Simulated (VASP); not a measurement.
# Relaxed cell of ZrGeSe: a test of cutoff and mesh

Aim: test the relaxed volume of ZrGeSe against cutoff and mesh. The starting structure is a measured crystal structure from the Crystallography Open Database. The first relaxation on each setting starts from this cell expanded by 3 % in volume.

Program: VASP 6.6.1. Level of theory: Kohn-Sham DFT with plane waves and PAW; PBEsol. Results are calculated unless marked as measured.

## Step 1: Set-up

The structure is tetragonal, space group P4/nmm (No. 129). Conventional cell: a = 3.706 Å, b = 3.706 Å, c = 8.271 Å, α = 90.00°, β = 90.00°, γ = 90.00°. Nearest to Zr lie 5 Se at 2.79 to 2.95 Å and 4 Ge at 2.86 Å. Se has 5 Zr at 2.79 to 2.95 Å nearest. Ge has 4 Ge at 2.62 Å and 4 Zr at 2.86 Å nearest. Farther neighbours and most contacts between anions are not listed.

As a file:

```cif
data_structure
_symmetry_space_group_name_H-M 'P4/nmm:1'
_symmetry_Int_Tables_number 129
_cell_length_a 3.7060
_cell_length_b 3.7060
_cell_length_c 8.2710
_cell_angle_alpha 90.000
_cell_angle_beta 90.000
_cell_angle_gamma 90.000
_cell_volume 113.60
loop_
_atom_site_label
_atom_site_type_symbol
_atom_site_symmetry_multiplicity
_atom_site_Wyckoff_symbol
_atom_site_fract_x
_atom_site_fract_y
_atom_site_fract_z
_atom_site_occupancy
Zr1 Zr 2 c 0.50000 0.00000 0.73700 1
Se1 Se 2 c 0.50000 0.00000 0.38000 1
Ge1 Ge 2 a 0.50000 0.50000 0.00000 1
```

## Step 2: Reference relaxation

This run starts from the cell of an earlier relaxation, which isn't shown; the restart sets up the plane waves anew.

File INCAR:

```
SYSTEM = ZrGeSe
PREC = Accurate
ENCUT = 450
EDIFF = 1E-06
NELM = 100
ISMEAR = 0
SIGMA = 0.05
LREAL = .FALSE.
ALGO = Normal
GGA = PS
NBANDS = 39
LASPH = .TRUE.
LORBIT = 11
LWAVE = .FALSE.
LCHARG = .FALSE.
KPAR = 8
IBRION = 2
NSW = 50
ISIF = 3
EDIFFG = -0.006
```

File POSCAR:

```
ZrGeSe
1.0
    3.6813713830      0.0000000000      0.0000000000
    0.0000000000      3.6813713830      0.0000000000
    0.0000000000      0.0000000000      8.2736679070
Zr Se Ge
2 2 2
Direct
    0.5000000000      0.0000000000      0.7370621986
    0.0000000000      0.5000000000      0.2629378014
    0.5000000000      0.0000000000      0.3799406558
    0.0000000000      0.5000000000      0.6200593442
    0.5000000000      0.5000000000      0.0000000000
    0.0000000000      0.0000000000      0.0000000000
```

File KPOINTS:

```
Automatic mesh
0
Gamma
8 8 4
0 0 0
```

PAW data sets: Zr_sv, Se and Ge_d (PBE family, release 64).

Command:

```sh
$ mpirun -np 8 vasp_std
```

Log:

```text
[banner, memory and clock lines left out]
running    8 mpi-ranks, on    1 nodes
 distrk:  each k-point on    1 cores,    8 groups
 distr:  one band on    1 cores,    1 groups

 POSCAR found type information on POSCAR ZrSeGe
 POSCAR found :  3 types and       6 ions
|                                                                             |
|           W    W    AA    RRRRR   N    N  II  N    N   GGGG   !!!           |
|           W    W   A  A   R    R  NN   N  II  NN   N  G    G  !!!           |
|           W    W  A    A  R    R  N N  N  II  N N  N  G       !!!           |
|           W WW W  AAAAAA  RRRRR   N  N N  II  N  N N  G  GGG   !            |
|           WW  WW  A    A  R   R   N   NN  II  N   NN  G    G                |
|           W    W  A    A  R    R  N    N  II  N    N   GGGG   !!!           |
|                                                                             |
|     For optimal performance we recommend to set                             |
|       NCORE = 2 up to number-of-cores-per-socket                            |
|     NCORE specifies how many cores store one orbital (NPAR=cpu/NCORE).      |
|     This setting can greatly improve the performance of VASP for DFT.       |
|     The default, NCORE=1 might be grossly inefficient on modern             |
|     multi-core architectures or massively parallel machines. Do your        |
|     Unfortunately you need to use the default for GW and RPA                |
|     calculations (for HF NCORE is supported but not extensively tested      |
|     yet).                                                                   |
|                                                                             |

|                                                                             |
|               ----> ADVICE to this user running VASP <----                  |
|                                                                             |
|     You enforced a specific xc type in the INCAR file but a different       |
|     [... a line on the potential file left out ...]
|     I HOPE YOU KNOW WHAT YOU ARE DOING!                                     |
|                                                                             |

 LDA part: xc-table for (Slater+PW92), standard interpolation
 POSCAR, INCAR and KPOINTS ok, starting setup
 FFT: planning ... GRIDC
 FFT: planning ... GRID_SOFT
 FFT: planning ... GRID
 WAVECAR not read
 entering main loop
       N       E                     dE             d eps       ncg     rms          rms(c)
DAV:   1     0.717129877532E+03    0.71713E+03   -0.28259E+04  4408   0.305E+03
DAV:   2     0.816840145874E+02   -0.63545E+03   -0.61033E+03  3622   0.868E+02
DAV:   3    -0.354537568835E+02   -0.11714E+03   -0.11325E+03  4732   0.207E+02
DAV:   4    -0.445478921557E+02   -0.90941E+01   -0.90196E+01  4957   0.585E+01
DAV:   5    -0.451206496576E+02   -0.57276E+00   -0.57207E+00  5580   0.126E+01    0.199E+01
DAV:   6    -0.425840273577E+02    0.25366E+01   -0.84373E+00  5666   0.310E+01    0.771E+00
DAV:   7    -0.425790603986E+02    0.49670E-02   -0.11730E+00  4896   0.706E+00    0.322E+00
DAV:   8    -0.425639197835E+02    0.15141E-01   -0.94666E-02  5146   0.236E+00    0.405E-01
DAV:   9    -0.425623250535E+02    0.15947E-02   -0.14792E-02  5189   0.113E+00    0.195E-01
DAV:  10    -0.425622715649E+02    0.53489E-04   -0.14594E-03  4919   0.295E-01    0.520E-02
DAV:  11    -0.425622709405E+02    0.62437E-06   -0.13701E-04  5205   0.924E-02    0.163E-02
DAV:  12    -0.425622720371E+02   -0.10966E-05   -0.19980E-05  5193   0.419E-02    0.773E-03
DAV:  13    -0.425622707989E+02    0.12382E-05   -0.26446E-06  3134   0.113E-02    0.201E-03
DAV:  14    -0.425622706960E+02    0.10292E-06   -0.41416E-07  2602   0.529E-03
   1 F= -.42562271E+02 E0= -.42562059E+02  d E =-.425623E+02
 curvature:   0.00 expect dE= 0.000E+00 dE for cont linesearch  0.000E+00
 trial: gam= 0.00000 g(F)=  0.382E-06 g(S)=  0.588E-05 ort = 0.000E+00 (trialstep = 0.100E+01)
 search vector abs. value=  0.626E-05
 reached required accuracy - stopping structural energy minimisation
```

It took 36 s on 8 MPI ranks of AMD EPYC 7R43, shared host; peak memory 2.3 GiB; 3.7 min of CPU time.

Lines that name or quote the potential files are left out of all logs, and their timing lines are given in words.

From OUTCAR (step 2):

```text
ion  position               nearest neighbor table
   1  0.500  0.000  0.737-   4 2.78   4 2.78   4 2.78   4 2.78   5 2.85   6 2.85   6 2.85   5 2.85
                             3 2.95
   2  0.000  0.500  0.263-   3 2.78   3 2.78   3 2.78   3 2.78   6 2.85   6 2.85   5 2.85   5 2.85
                             4 2.95
   3  0.500  0.000  0.380-   2 2.78   2 2.78   2 2.78   2 2.78   1 2.95
   4  0.000  0.500  0.620-   1 2.78   1 2.78   1 2.78   1 2.78   2 2.95
   5  0.500  0.500  0.000-   6 2.60   6 2.60   6 2.60   6 2.60   2 2.85   2 2.85   1 2.85   1 2.85

  LATTYP: Found a simple tetragonal cell.
 ALAT       =     3.6813713830
 C/A-ratio  =     2.2474417944

 Subroutine GETGRP returns: Found 16 space group operations
 (whereof  8 operations were pure point group operations)

The static configuration has the point symmetry D_2d.
 The point group associated with its full space group is D_4h.

 Found     45 irreducible k-points:

   k-points           NKPTS =     45   k-points in BZ     NKDIM =     45   number of bands    NBANDS=     39

   dimension x,y,z NGX =    28 NGY =   28 NGZ =   60
   dimension x,y,z NGXF=    56 NGYF=   56 NGZF=  120

   ENCUT  =  450.0 eV  33.07 Ry    5.75 a.u.   6.37  6.37 14.31*2*pi/ulx,y,z

   NELECT =      64.0000    total number of electrons

 k-points in reciprocal lattice and weights: Automatic mesh
   0.00000000  0.00000000  0.00000000       0.004
   0.12500000  0.00000000  0.00000000       0.016
   0.25000000  0.00000000  0.00000000       0.016
   0.37500000  0.00000000  0.00000000       0.016
   0.50000000  0.00000000  0.00000000       0.008
   0.12500000  0.12500000  0.00000000       0.016
   0.25000000  0.12500000  0.00000000       0.031
   0.37500000  0.12500000  0.00000000       0.031
   0.50000000  0.12500000  0.00000000       0.016
[...]
0.50000000  0.37500000  0.50000000       0.016
   0.50000000  0.50000000  0.50000000       0.004

 average (electrostatic) potential at core
       1 -75.5807       2 -75.5807       3 -50.2065       4 -50.2065       5 -70.1758
       6 -70.1758

 E-fermi :   8.7282

 k-point     1 :       0.0000    0.0000    0.0000
  band No.  band energies     occupation
    ...
     29       6.4108      2.00000
     30       6.9436      2.00000
     31       6.9436      2.00000
     32       7.8325      2.00000
     33       8.3902      2.00000
     34       8.8721      0.00005
     35       9.7953      0.00000
     36       9.9342      0.00000
     37       9.9810      0.00000
     38       9.9810      0.00000
    ...

 k-point     2 :       0.1250    0.0000    0.0000
  band No.  band energies     occupation
    ...
     28       6.0950      2.00000
     29       6.5789      2.00000
     30       6.6098      2.00000
     31       7.1098      2.00000
     32       7.8532      2.00000
     33       8.9129      0.00000
     34       9.3158      0.00000
     35       9.4251      0.00000
     36       9.6092      0.00000
     37      10.0191      0.00000
    ...

 k-point     3 :       0.2500    0.0000    0.0000
  band No.  band energies     occupation
    ...
     28       5.9488      2.00000
     29       6.4501      2.00000
     30       7.1970      2.00000
     31       7.3051      2.00000
     32       7.8477      2.00000
     33       9.2807      0.00000
     34       9.3054      0.00000
     35       9.4373      0.00000
     36      10.2923      0.00000
     37      10.3433      0.00000
    ...

  Total       -0.0164945     -0.0164945      0.0136788      0.0000000      0.0000000      0.0000000
  in kB       -0.2356856     -0.2356856      0.1954519      0.0000000      0.0000000      0.0000000
  external PRESSURE =      -0.0919731 kB  Pullay stress =       0.0000000 kB

  energy-cutoff  :      450.00
  volume of cell :      112.13
      direct lattice vectors                 reciprocal lattice vectors
     3.681371383  0.000000000  0.000000000     0.271637902  0.000000000  0.000000000
     0.000000000  3.681371383  0.000000000     0.000000000  0.271637902  0.000000000
     0.000000000  0.000000000  8.273667907     0.000000000  0.000000000  0.120865378

 POSITION                                       TOTAL-FORCE (eV/Angst)
 -----------------------------------------------------------------------------------
      1.84069      0.00000      6.09821        -0.000000      0.000000      0.001452
      0.00000      1.84069      2.17546         0.000000      0.000000     -0.001452
      1.84069      0.00000      3.14350         0.000000      0.000000      0.001361
      0.00000      1.84069      5.13017         0.000000     -0.000000     -0.001361
      1.84069      1.84069      0.00000        -0.000000      0.000000      0.000000
      0.00000      0.00000      0.00000         0.000000     -0.000000      0.000000
 -----------------------------------------------------------------------------------
    total drift:                                0.000000      0.000000     -0.000000

  FREE ENERGIE OF THE ION-ELECTRON SYSTEM (eV)
  ---------------------------------------------------
  free  energy   TOTEN  =       -42.5622706960 eV

  energy  without entropy=      -42.5618468180  energy(sigma->0) =      -42.56205876

 reached required accuracy - stopping structural energy minimisation

 total charge
# of ion       s       p       d       tot
------------------------------------------
    1        2.147   5.978   1.640   9.765
    2        2.147   5.978   1.640   9.765
    3        1.448   2.413   0.045   3.905
    4        1.448   2.413   0.045   3.905
    5        1.132   1.285  10.046  12.463
    6        1.132   1.285  10.046  12.463
--------------------------------------------------
tot          9.453  19.351  23.461  52.265

[... 3 further parts left out ...]
```

CONTCAR:

```
ZrGeSe
   1.00000000000000
     3.6813713830000001    0.0000000000000000    0.0000000000000000
     0.0000000000000000    3.6813713830000001    0.0000000000000000
     0.0000000000000000    0.0000000000000000    8.2736679070000001
  Zr              Se              Ge
     2     2     2
Direct
     0.5000000000000000    0.0000000000000000    0.7370621986000003
     0.0000000000000000    0.5000000000000000    0.2629378013999997
     0.5000000000000000    0.0000000000000000    0.3799406557999987
     0.0000000000000000    0.5000000000000000    0.6200593442000013
     0.5000000000000000    0.5000000000000000    0.0000000000000000
     0.0000000000000000    0.0000000000000000    0.0000000000000000
```

The PAW data sets were made with PBE, which is usual practice but a small mismatch for other functionals. The run keeps the 16 symmetry operations of its start, so it cannot find a distortion of lower symmetry.

The reference relaxation ends at 18.688 Å³ an atom.

## Step 3: Relaxation with a cutoff of 310 eV

Against step 2 the input has ENCUT = 310. This run starts from the cell of an earlier relaxation, which isn't shown; the restart sets up the plane waves anew.

Edit INCAR of step 2 so:

```diff
@@ -2,3 +2,3 @@
 PREC = Accurate
-ENCUT = 450
+ENCUT = 310
 EDIFF = 1E-06
```

File POSCAR:

```
ZrGeSe
1.0
    3.6787033513      0.0000000000      0.0000000000
    0.0000000000      3.6787033513      0.0000000000
    0.0000000000      0.0000000000      8.2666408504
Zr Se Ge
2 2 2
Direct
    0.5000000000      0.0000000000      0.7370088711
    0.0000000000      0.5000000000      0.2629911289
    0.5000000000      0.0000000000      0.3800478023
    0.0000000000      0.5000000000      0.6199521977
    0.5000000000      0.5000000000      0.0000000000
    0.0000000000      0.0000000000      0.0000000000
```

KPOINTS is that of step 2.

Command:

```sh
$ mpirun -np 8 vasp_std
```

Log:

```text
[banner, memory and clock lines left out]
running    8 mpi-ranks, on    1 nodes
[...]
[... a notice as in an earlier step ...]

 [... a notice as in an earlier step ...]

 LDA part: xc-table for (Slater+PW92), standard interpolation
 POSCAR, INCAR and KPOINTS ok, starting setup
[...]
entering main loop
       N       E                     dE             d eps       ncg     rms          rms(c)
DAV:   1     0.578709526032E+03    0.57871E+03   -0.23348E+04  4538   0.245E+03
DAV:   2     0.523192090779E+02   -0.52639E+03   -0.50607E+03  3684   0.702E+02
DAV:   3    -0.383110722427E+02   -0.90630E+02   -0.87860E+02  4796   0.173E+02
DAV:   4    -0.448128410814E+02   -0.65018E+01   -0.64702E+01  5148   0.466E+01
[...]
DAV:  12    -0.425638066192E+02   -0.12352E-05   -0.21361E-05  5220   0.391E-02    0.771E-03
DAV:  13    -0.425638054310E+02    0.11883E-05   -0.30594E-06  3341   0.110E-02    0.217E-03
DAV:  14    -0.425638052741E+02    0.15682E-06   -0.37320E-07  2609   0.465E-03
[...]
DAV:   5    -0.425638207215E+02    0.16032E-05   -0.41073E-05  5909   0.353E-02    0.172E-02
DAV:   6    -0.425638217335E+02   -0.10120E-05   -0.40039E-06  3634   0.127E-02    0.633E-03
DAV:   7    -0.425638223078E+02   -0.57428E-06   -0.14182E-06  2721   0.765E-03
   2 F= -.42563822E+02 E0= -.42563616E+02  d E =-.170336E-04
 trial-energy change:   -0.000017  1 .order   -0.000007   -0.000146    0.000133
 step:   0.5782(harm=  0.5237)  dis= 0.00006  next Energy=   -42.563850 (dE=-0.443E-04)
[...]
N       E                     dE             d eps       ncg     rms          rms(c)
DAV:   1    -0.425641501865E+02   -0.32845E-03   -0.69863E-03  4367   0.809E-01    0.139E-01
DAV:   2    -0.425639271633E+02    0.22302E-03   -0.58224E-04  4814   0.219E-01    0.565E-02
DAV:   3    -0.425638582489E+02    0.68914E-04   -0.16713E-04  5398   0.108E-01    0.235E-02
DAV:   4    -0.425638549831E+02    0.32658E-05   -0.23316E-05  4738   0.229E-02    0.110E-02
DAV:   5    -0.425638524824E+02    0.25007E-05   -0.70756E-06  5255   0.149E-02    0.711E-03
DAV:   6    -0.425638517772E+02    0.70518E-06   -0.72211E-07  2395   0.624E-03
   3 F= -.42563852E+02 E0= -.42563643E+02  d E =-.465031E-04
[...]
reached required accuracy - stopping structural energy minimisation
```

Elapsed: 55 s, on 8 MPI ranks; peak memory 1.6 GiB; 5.7 min of CPU time.

From OUTCAR (step 3):

```text
  Total       -0.0066516     -0.0066516      0.0129960      0.0000000      0.0000000      0.0000000
  in kB       -0.0953615     -0.0953615      0.1863203      0.0000000      0.0000000      0.0000000
  external PRESSURE =      -0.0014676 kB  Pullay stress =       0.0000000 kB

 POSITION                                       TOTAL-FORCE (eV/Angst)
 -----------------------------------------------------------------------------------
      1.83860      0.00000      6.09112        -0.000000     -0.000000     -0.001460
      0.00000      1.83860      2.17361         0.000000     -0.000000      0.001460
      1.83860      0.00000      3.14104         0.000000      0.000000      0.003594
      3.67719      1.83860      5.12368        -0.000000     -0.000000     -0.003594
      1.83860      1.83860      0.00000        -0.000000      0.000000      0.000000
      0.00000      0.00000      0.00000        -0.000000     -0.000000      0.000000
 -----------------------------------------------------------------------------------
    total drift:                                0.000000     -0.000000     -0.000000

  FREE ENERGIE OF THE ION-ELECTRON SYSTEM (eV)
  ---------------------------------------------------
  free  energy   TOTEN  =       -42.5638517772 eV

  energy  without entropy=      -42.5634345694  energy(sigma->0) =      -42.56364317

[... 2 parts as in an earlier step ...]

[... 2 further parts left out ...]
[key lines of the parts left out:]
E-fermi :   8.7711
```

With a cutoff of 310 eV the cell ends at 18.626 Å³ an atom, -0.33 % from the reference.

## Step 4: Relaxation with a 4×4×2 mesh

Against step 2 the input has a 4×4×2 mesh (also changed: KPAR and NCORE). This run starts from the cell of an earlier relaxation, which isn't shown; the restart sets up the plane waves anew.

Edit INCAR of step 3 so:

```diff
@@ -2,3 +2,3 @@
 PREC = Accurate
-ENCUT = 310
+ENCUT = 450
 EDIFF = 1E-06
@@ -15,3 +15,4 @@
 LCHARG = .FALSE.
-KPAR = 8
+KPAR = 4
+NCORE = 2
 IBRION = 2
```

File POSCAR:

```
ZrGeSe
1.0
    3.7037232099      0.0000000000      0.0000000000
    0.0000000000      3.7037232099      0.0000000000
    0.0000000000      0.0000000000      8.1824391490
Zr Se Ge
2 2 2
Direct
    0.5000000000      0.0000000000      0.7371615775
    0.0000000000      0.5000000000      0.2628384225
    0.5000000000      0.0000000000      0.3799149768
    0.0000000000      0.5000000000      0.6200850232
    0.5000000000      0.5000000000      0.0000000000
    0.0000000000      0.0000000000      0.0000000000
```

File KPOINTS:

```
Automatic mesh
0
Gamma
4 4 2
0 0 0
```

Command:

```sh
$ mpirun -np 8 vasp_std
```

Log:

```text
[banner, memory and clock lines left out]
running    8 mpi-ranks, on    1 nodes
[...]
[... a notice as in an earlier step ...]

 LDA part: xc-table for (Slater+PW92), standard interpolation
 POSCAR, INCAR and KPOINTS ok, starting setup
[...]
entering main loop
       N       E                     dE             d eps       ncg     rms          rms(c)
DAV:   1     0.729346547984E+03    0.72935E+03   -0.28077E+04  1176   0.305E+03
DAV:   2     0.833375382221E+02   -0.64601E+03   -0.62109E+03   984   0.887E+02
DAV:   3    -0.347412484023E+02   -0.11808E+03   -0.11399E+03  1225   0.209E+02
DAV:   4    -0.446555787596E+02   -0.99143E+01   -0.98398E+01  1337   0.617E+01
[...]
DAV:  12    -0.425376677873E+02   -0.71438E-06   -0.44551E-05  1402   0.599E-02    0.907E-03
DAV:  13    -0.425376660985E+02    0.16888E-05   -0.52798E-06  1001   0.131E-02    0.284E-03
DAV:  14    -0.425376658088E+02    0.28973E-06   -0.46306E-07   678   0.477E-03
   1 F= -.42537666E+02 E0= -.42537237E+02  d E =-.425377E+02
[...]
reached required accuracy - stopping structural energy minimisation
```

Run time: 15 s. Hardware: 8 MPI ranks; peak memory 1.4 GiB.

From OUTCAR (step 4):

```text
  Total        0.0146383      0.0146383     -0.0053895      0.0000000      0.0000000      0.0000000
  in kB        0.2089500      0.2089500     -0.0769312      0.0000000      0.0000000      0.0000000
  external PRESSURE =       0.1136563 kB  Pullay stress =       0.0000000 kB

 POSITION                                       TOTAL-FORCE (eV/Angst)
 -----------------------------------------------------------------------------------
      1.85186      0.00000      6.03178        -0.000000      0.000000     -0.004120
      0.00000      1.85186      2.15066         0.000000      0.000000      0.004120
      1.85186      0.00000      3.10863         0.000000      0.000000      0.004336
      0.00000      1.85186      5.07381         0.000000     -0.000000     -0.004336
      1.85186      1.85186      0.00000        -0.000000      0.000000     -0.000000
      0.00000      0.00000      0.00000         0.000000     -0.000000     -0.000000
 -----------------------------------------------------------------------------------
    total drift:                                0.000000      0.000000      0.000000

  FREE ENERGIE OF THE ION-ELECTRON SYSTEM (eV)
  ---------------------------------------------------
  free  energy   TOTEN  =       -42.5376658088 eV

  energy  without entropy=      -42.5368074935  energy(sigma->0) =      -42.53723665

[... 1 part as in an earlier step ...]

[... 3 further parts left out ...]
[key lines of the parts left out:]
E-fermi :   8.3577
```

With a 4×4×2 mesh the cell ends at 18.707 Å³ an atom, +0.10 % from the reference, a by +0.6 % and c by -1.1 %.

(Continued in part 2 of 2.)

[Lines on the potential files, build, host, timing and source positions are cut from VASP's logs without a mark.]

[Logs are printed without paths, hosts, clocks, repeated set-up lines and the standing remarks that a program may print on its own settings, such as how far it seeks lower states.]

[Hosts, paths, dates, database ids (printed as entryN), source tags and the programs' standing remarks are cut or masked in the printed files.]
